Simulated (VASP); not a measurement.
YB6, 7 atoms in the cell. Symmetry: Pm-3m, No. 221, cubic system. Conventional cell: a = 4.101 Å, b = 4.101 Å, c = 4.101 Å, α = 90.00°, β = 90.00°, γ = 90.00°. Around Y (site symmetry m-3m) lie 24 B at 3.01 Å. B (site symmetry 4mm) is surrounded by 5 B at 1.64 to 1.74 Å. 

| Quantity | Value |
| --- | --- |
| Program | VASP 6.6.1 |
| Task | single point |
| Functional | PBE |
| Potentials or basis | VASP PAW PBE potentials, release 64 (Y_sv, B) |
| Cutoff | 520 eV |
| k mesh | 4 × 4 × 4 |
| Occupations | gaussian, width 0.1 eV |
| Spin | no spin polarisation |
| Dipole correction | no |
| Further INCAR settings | ALGO = Normal; EDIFF = 1e-07; NBANDS = 24 |

Potentials or basis: VASP PAW PBE potentials, release 64 (Y_sv, B).

Command:

```bash
$ cat potpaw_PBE.64/Y_sv/POTCAR potpaw_PBE.64/B/POTCAR > POTCAR
$ mpirun -np 1 vasp_std > vasp.out
```

Hardware: 1 thread of Intel(R) Xeon(R) Platinum 8488C (Sapphire Rapids) (shared host).

**Question.** How long does it take, and how much memory?

**Answer.** Run time: 22 s on 1 thread of Intel(R) Xeon(R) Platinum 8488C (Sapphire Rapids) (shared host), peak memory 0.18 GiB. Counts: scf iterations 15, k points 10.
